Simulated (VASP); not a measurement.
# K3InI6 (Fm-3m) in VASP: single point with PBEsol

Aim: the single point of K3InI6 with PBEsol.

Everything below comes from runs of VASP 6.6.1. Logs are shortened: lines on timing, memory, paths and dates and some standing lists are left out, and cuts for length are marked.

## 1. The cell of the first run

It takes space group Fm-3m (No. 225, cubic). The conventional cell has a = 12.424 Å, b = 12.424 Å, c = 12.424 Å, α = 90.00°, β = 90.00°, γ = 90.00°. K (site symmetry -43m) has 12 I at 4.40 Å and 4 K at 5.38 Å and 4 In at 5.38 Å within 5.8 Å. Within 4.3 Å of K (site symmetry m-3m) lie 6 I at 3.30 Å. In (site symmetry m-3m) has 6 I at 2.91 Å within 3.8 Å. Within 3.8 Å of I (site symmetry 4mm) lie 1 In at 2.91 Å and 1 K at 3.30 Å.

## 2. Single point, PBEsol

INCAR reads:

```
SYSTEM = K3InI6
  ALGO = Normal
  EDIFF = 1E-6
  ENCUT = 500
  GGA = PS
  GGA_COMPAT = .False.
  ISIF = 2
  ISMEAR = 0
  LASPH = .True.
  LCHARG = .False.
  LREAL = .False.
  LWAVE = .False.
  NBANDS = 52
  NELM = 120
  PREC = Accurate
  SIGMA = 0.01
```

KPOINTS reads:

```
k-points
0
Gamma
  3 3 3
  0 0 0
```

POSCAR reads:

```
K3InI6
1.0
    0.0000000000      6.2117940000      6.2117940000
    6.2117940000      0.0000000000      6.2117940000
    6.2117940000      6.2117940000      0.0000000000
K In I
3 1 6
Direct
    0.7500000000      0.7500000000      0.7500000000
    0.2500000000      0.2500000000      0.2500000000
    0.5000000000      0.5000000000      0.5000000000
    0.0000000000      0.0000000000      0.0000000000
    0.7659940000      0.2340060000      0.2340060000
    0.2340060000      0.2340060000      0.7659940000
    0.2340060000      0.7659940000      0.7659940000
    0.2340060000      0.7659940000      0.2340060000
    0.7659940000      0.2340060000      0.7659940000
    0.7659940000      0.7659940000      0.2340060000
```

Potentials or basis: VASP PAW PBE potentials, release 64 (K_sv, In_d, I).

Started as:

```bash
cat potpaw_PBE.64/K_sv/POTCAR potpaw_PBE.64/In_d/POTCAR potpaw_PBE.64/I/POTCAR > POTCAR
mpirun -np 1 vasp_std > vasp.out
```

OUTCAR:

```text
SYSTEM = K3InI6
   EDIFF = 1E-6
   ENCUT = 500
   GGA = PS
   ISIF = 2
   ISMEAR = 0
   LASPH = .True.
   LREAL = .False.
   NELM = 120
   PREC = Accurate

 ion  position               nearest neighbor table
   1  0.750  0.750  0.750-
   2  0.250  0.250  0.250-
   3  0.500  0.500  0.500-   5 3.30   6 3.30   7 3.30   8 3.30   9 3.30  10 3.30
   4  0.000  0.000  0.000-   5 2.91   6 2.91   7 2.91   8 2.91   9 2.91  10 2.91
   5  0.766  0.234  0.234-   4 2.91   3 3.30
   6  0.234  0.234  0.766-   4 2.91   3 3.30
   7  0.234  0.766  0.766-   4 2.91   3 3.30
   8  0.234  0.766  0.234-   4 2.91   3 3.30
   9  0.766  0.234  0.766-   4 2.91   3 3.30
  10  0.766  0.766  0.234-   4 2.91   3 3.30

  LATTYP: Found a face centered cubic cell.
 ALAT       =    12.4235880000

  Lattice vectors:

 A1 = (   0.0000000000,   6.2117940000,   6.2117940000)
 A2 = (   6.2117940000,   0.0000000000,   6.2117940000)
 A3 = (   6.2117940000,   6.2117940000,   0.0000000000)

Analysis of symmetry for initial positions (statically):
=====================================================================
 Subroutine PRICEL returns:
 Original cell was already a primitive cell.

 Routine SETGRP: Setting up the symmetry group for a
 face centered cubic supercell.

 Subroutine GETGRP returns: Found 48 space group operations
 (whereof 48 operations were pure point group operations)
 out of a pool of 48 trial point group operations.

The static configuration has the point symmetry O_h .

Analysis of symmetry for dynamics (positions and initial velocities):
=====================================================================
 Subroutine PRICEL returns:
 Original cell was already a primitive cell.

 Routine SETGRP: Setting up the symmetry group for a
 face centered cubic supercell.

 Subroutine GETGRP returns: Found 48 space group operations
 (whereof 48 operations were pure point group operations)
 out of a pool of 48 trial point group operations.

The dynamic configuration has the point symmetry O_h .

 Subroutine INISYM returns: Found 48 space group operations
 (whereof 48 operations are pure point group operations),
 and found     1 'primitive' translations

----------------------------------------------------------------------------------------

                                     Primitive cell

  volume of cell :     479.3813

  direct lattice vectors                    reciprocal lattice vectors
     0.000000000  6.211794000  6.211794000    -0.080492045  0.080492045  0.080492045
     6.211794000  0.000000000  6.211794000     0.080492045 -0.080492045  0.080492045
     6.211794000  6.211794000  0.000000000     0.080492045  0.080492045 -0.080492045

  length of vectors
     8.784803321  8.784803321  8.784803321     0.139416311  0.139416311  0.139416311

  position of ions in fractional coordinates (direct lattice)
     0.750000000  0.750000000  0.750000000
     0.250000000  0.250000000  0.250000000
     0.500000000  0.500000000  0.500000000
     0.000000000  0.000000000  0.000000000
     0.765994000  0.234006000  0.234006000
     0.234006000  0.234006000  0.765994000
     0.234006000  0.765994000  0.765994000
     0.234006000  0.765994000  0.234006000
     0.765994000  0.234006000  0.765994000
     0.765994000  0.765994000  0.234006000

  ion indices of the primitive-cell ions
   primitive index   ion index
                 1           1
                 2           2
                 3           3
                 4           4
                 5           5
                 6           6
                 7           7
                 8           8
                 9           9
                10          10

----------------------------------------------------------------------------------------

 KPOINTS: k-points

Automatic generation of k-mesh.
 Grid dimensions read from file:
 generate k-points for:    3    3    3

 Generating k-lattice:

  Cartesian coordinates                     Fractional coordinates (reciprocal lattice)
    -0.026830682  0.026830682  0.026830682     0.333333333  0.000000000  0.000000000
     0.026830682 -0.026830682  0.026830682     0.000000000  0.333333333  0.000000000
     0.026830682  0.026830682 -0.026830682     0.000000000  0.000000000  0.333333333

  Length of vectors
     0.046472104  0.046472104  0.046472104

  Shift w.r.t. Gamma in fractional coordinates (k-lattice)
     0.000000000  0.000000000  0.000000000

 Subroutine IBZKPT returns following result:
 ===========================================

 Found      4 irreducible k-points:

 Following reciprocal coordinates:
            Coordinates               Weight
  0.000000  0.000000  0.000000      1.000000
  0.333333  0.000000  0.000000      8.000000
  0.333333  0.333333  0.000000      6.000000
 -0.333333  0.333333  0.000000     12.000000
   k-points           NKPTS =      4   k-points in BZ     NKDIM =      4   number of bands    NBANDS=     52
   number of dos      NEDOS =    301   number of ions     NIONS =     10
   total plane-waves  NPLWV = 262144
   dimension x,y,z NGX =    64 NGY =   64 NGZ =   64
   dimension x,y,z NGXF=   128 NGYF=  128 NGZF=  128
   ions per type =               3   1   6
   NGX,Y,Z   is equivalent  to a cutoff of  12.11, 12.11, 12.11 a.u.
   NGXF,Y,Z  is equivalent  to a cutoff of  24.22, 24.22, 24.22 a.u.
 SYSTEM =  K3InI6
   PREC   = accura    normal or accurate (medium, high low for compatibility)
   ISTART =      0    job   : 0-new  1-cont  2-samecut
   ICHARG =      2    charge: 1-file 2-atom 10-const
   ISPIN  =      1    spin polarized calculation?
   LNONCOLLINEAR =      F non collinear calculations
   LSORBIT =      F    spin-orbit coupling
   LASPH  =      T    aspherical Exc in radial PAW
   ENCUT  =  500.0 eV  36.75 Ry    6.06 a.u.  16.02 16.02 16.02*2*pi/ulx,y,z
   NELM   =    120;   NELMIN=  2; NELMDL= -5     # of ELM steps
   EDIFF  = 0.1E-05   stopping-criterion for ELM
   LREAL  =      F    real-space projection
   EDIFFG = 0.1E-04   stopping-criterion for IOM
   NSW    =      0    number of steps for IOM
   IBRION =     -1    ionic relax: 0-MD 1-quasi-New 2-CG
   NFREE  =      0    steps in history (QN), initial steepest desc. (CG)
   ISIF   =      2    stress and relaxation
   ISYM   =      2    0-nonsym 1-usesym 2-fastsym
   POTIM  = 0.5000    time-step for ionic-motion
   TEBEG  =    0.0;   TEEND  =   0.0 temperature during run
   PSTRESS=    0.0 pullay stress
   NELECT =      82.0000    total number of electrons
   NUPDOWN=      -1.0000    fix difference up-down
   EMIN   =  10.00;   EMAX   =-10.00  energy-range for DOS
   EFERMI =   0.00;   METHOD = LEGACY
   ISMEAR =     0;   SIGMA  =   0.01  broadening in eV -4-tet -1-fermi 0-gaus
   EFERMI_NEDOS =   21; number of points for ismear=-14 and -15
   IALGO  =     38    algorithm
   IMIX   =      4    mixing-type and parameters
     AMIX     =   0.40;   BMIX     =  1.00
     AMIX_MAG =   1.60;   BMIX_MAG =  1.00
  volume/ion in A,a.u.               =      47.94       323.50
  Fermi-wavevector in a.u.,A,eV,Ry     =   0.908767  1.717320 11.236465  0.825857
  Thomas-Fermi vector in A             =   2.032732
   LORBIT       =      0    0 simple, 1 ext, 2 COOP (PROOUT), +10 PAW based schemes
   GGA     = PS    functional components
   LHFCALC =     F    Hartree Fock is set to
   AEXX    =    0.0000 exact exchange contribution
   IVDW    =     0    specifies the selected vdW correction
   LEPSILON=     F    determine dielectric tensor
   LRPA    =     F    only Hartree local field effects (RPA)
 non-spin polarized calculation
 Gauss-broadening in eV      SIGMA  =   0.01
  energy-cutoff  :      500.00
  volume of cell :      479.38
 maximum number of plane-waves:     12174
   NGX = 33   NGY = 33   NGZ = 33

 number of electron      81.9999999 magnetization

 Free energy of the ion-electron system (eV)
  ---------------------------------------------------
  ext. energy  EPLUGINS =         0.00000000
  ---------------------------------------------------
  free energy    TOTEN  =       -26.55832793 eV

  energy without entropy =      -26.55832793  energy(sigma->0) =      -26.55832793

 E-fermi :   0.4408     XC(G=0):  -7.1437

 val. band max:        0.3141420745   @ k =   0.0000   0.0000   0.0000
 cond. band min:       1.5651186149   @ k =   0.0000   0.0000   0.0000
 fundamental gap:      1.2509765404
 Fermi energy:         0.4407540791

 k-point     1 :       0.0000    0.0000    0.0000
  band No.  band energies     occupation
      1     -29.5697      2.00000
      2     -29.5697      2.00000
      3     -28.5644      2.00000
      4     -13.6724      2.00000
      5     -13.6724      2.00000
      6     -13.4999      2.00000
[... 44 lines left out ...]
     51       5.5632      0.00000
     52       5.5632      0.00000

 k-point     2 :       0.3333    0.0000    0.0000
  band No.  band energies     occupation
      1     -29.5697      2.00000
      2     -29.5697      2.00000
      3     -28.5644      2.00000
      4     -13.6731      2.00000
      5     -13.6731      2.00000
      6     -13.4999      2.00000
[... 44 lines left out ...]
     51       6.1201      0.00000
     52       6.2583      0.00000

 k-point     3 :       0.3333    0.3333    0.0000
  band No.  band energies     occupation
      1     -29.5697      2.00000
      2     -29.5697      2.00000
      3     -28.5644      2.00000
      4     -13.6734      2.00000
      5     -13.6724      2.00000
      6     -13.4999      2.00000
[... 44 lines left out ...]
     51       6.2886      0.00000
     52       6.3032      0.00000

 k-point     4 :      -0.3333    0.3333    0.0000
  band No.  band energies     occupation
      1     -29.5697      2.00000
      2     -29.5697      2.00000
      3     -28.5644      2.00000
      4     -13.6731      2.00000
      5     -13.6731      2.00000
      6     -13.4999      2.00000
[... 44 lines left out ...]
     51       6.2469      0.00000
     52       6.3889      0.00000

------------------------ aborting loop because EDIFF is reached ----------------------------------------

  FORCE on cell =-STRESS in cart. coord.  units (eV):
  Direction    XX          YY          ZZ          XY          YZ          ZX
  --------------------------------------------------------------------------------------
  -------------------------------------------------------------------------------------
  Total       -1.3705183     -1.3705183     -1.3705183      0.0000000      0.0000000      0.0000000
  in kB       -4.5805149     -4.5805149     -4.5805149      0.0000000      0.0000000      0.0000000
  external PRESSURE =      -4.5805149 kB  Pullay stress =       0.0000000 kB

 VOLUME and BASIS-vectors are now :
 -----------------------------------------------------------------------------
  energy-cutoff  :      500.00
  volume of cell :      479.38
      direct lattice vectors                 reciprocal lattice vectors
     0.000000000  6.211794000  6.211794000    -0.080492045  0.080492045  0.080492045
     6.211794000  0.000000000  6.211794000     0.080492045 -0.080492045  0.080492045
     6.211794000  6.211794000  0.000000000     0.080492045  0.080492045 -0.080492045

 POSITION                                       TOTAL-FORCE (eV/Angst)
 -----------------------------------------------------------------------------------
      9.31769      9.31769      9.31769        -0.000000     -0.000000      0.000000
      3.10590      3.10590      3.10590         0.000000      0.000000      0.000000
      6.21179      6.21179      6.21179        -0.000000      0.000000      0.000000
      0.00000      0.00000      0.00000        -0.000000      0.000000      0.000000
      2.90719      6.21179      6.21179        -0.065368      0.000000      0.000000
      6.21179      6.21179      2.90719        -0.000000      0.000000     -0.065368
      9.51639      6.21179      6.21179         0.065368      0.000000      0.000000
      6.21179      2.90719      6.21179        -0.000000     -0.065368      0.000000
      6.21179      9.51639      6.21179        -0.000000      0.065368      0.000000
      6.21179      6.21179      9.51639        -0.000000      0.000000      0.065368
 -----------------------------------------------------------------------------------
    total drift:                               -0.000000      0.000000     -0.000000

  FREE ENERGIE OF THE ION-ELECTRON SYSTEM (eV)
  ---------------------------------------------------
  free  energy   TOTEN  =       -26.5583279311 eV

  energy  without entropy=      -26.5583279311  energy(sigma->0) =      -26.55832793
```

Wall time 3.4 min (1 thread of Intel Xeon 8481C, shared host); peak memory 0.6 GiB.

What came out:

```
Free energy            : -26.5583 eV
Pressure               : -0.5 GPa
Largest force          : 0.065 eV/Å
Band gap on the k mesh : 1.25 eV
```

Forces in eV/Å, atoms in the order of the input:
```
K    0.000  0.000  0.000
K    0.000  0.000  0.000
K    0.000  0.000  0.000
In   0.000  0.000  0.000
I   -0.065  0.000  0.000
I    0.000  0.000 -0.065
I    0.065  0.000  0.000
I    0.000 -0.065  0.000
I    0.000  0.065  0.000
I    0.000  0.000  0.065
```

Caveat: the PAW data sets were made with another functional, which shifts forces and pressure a little; spin-orbit coupling is left out, which moves the levels of the heavy elements.
